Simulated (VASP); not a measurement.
## ZnHg3 under changes of volume

One of the cells (26.012 Å³/atom); the others are scaled copies at fixed shape and fractional positions:

```
CELL_PARAMETERS angstrom
0.00000 3.73307 3.73307
3.73307 0.00000 3.73307
3.73307 3.73307 0.00000
ATOMIC_POSITIONS crystal
Hg 0.50000 0.50000 0.50000
Hg 0.75000 0.75000 0.75000
Hg 0.25000 0.25000 0.25000
Zn 0.00000 0.00000 0.00000
```

The cell comes from a database or a generator and needn't be the stable form of this composition.

- Program: VASP 6.6.1
- Functional: PBE
- Potentials or basis: VASP PAW PBE potentials, release 64 (Hg, Zn)
- Cutoff: 520 eV
- k mesh: 6 × 6 × 6
- Occupations: fermi-dirac, width 0.05 eV
- Spin: no spin polarisation

| volume (Å³/atom) | energy over the lowest point (meV/atom) | pressure (GPa) |
| --- | --- | --- |
| 23.971 | ? | ? |
| 24.482 | 1.34 | 0.6 |
| 24.992 | 0.00 | 0.1 |
| 26.012 | 1.63 | -0.6 |
| 26.522 | 3.73 | -0.9 |
| 27.032 | 6.84 | -1.2 |

Q: What does the run at 23.971 Å³/atom give?

A: Energy over the lowest point 4.81 meV/atom; pressure 1.2 GPa.

Worked out: A Birch-Murnaghan fit of order 3 (a polynomial in V^(-2/3)) to the other rows has its minimum at 25.18 Å³/atom with B0 = V·E''(V) = 21 GPa (rough, since the energies scatter). It gives 4.41 meV/atom at 23.971 Å³/atom, against the run's 4.81, and -dE/dV = 1.3 GPa, against 1.2.

Energies are extrapolated to zero smearing.

Cost: 6 timed runs behind this (PBE equation of state; inputs of 4 atoms) took 57 to 73 s of wall time each (median 69 s), on one MPI rank of Intel Xeon Platinum 8259CL (Skylake/Cascade Lake). Launch command: `mpirun -np 1 vasp_std > vasp.out`. The hosts were shared, so the times are rough.
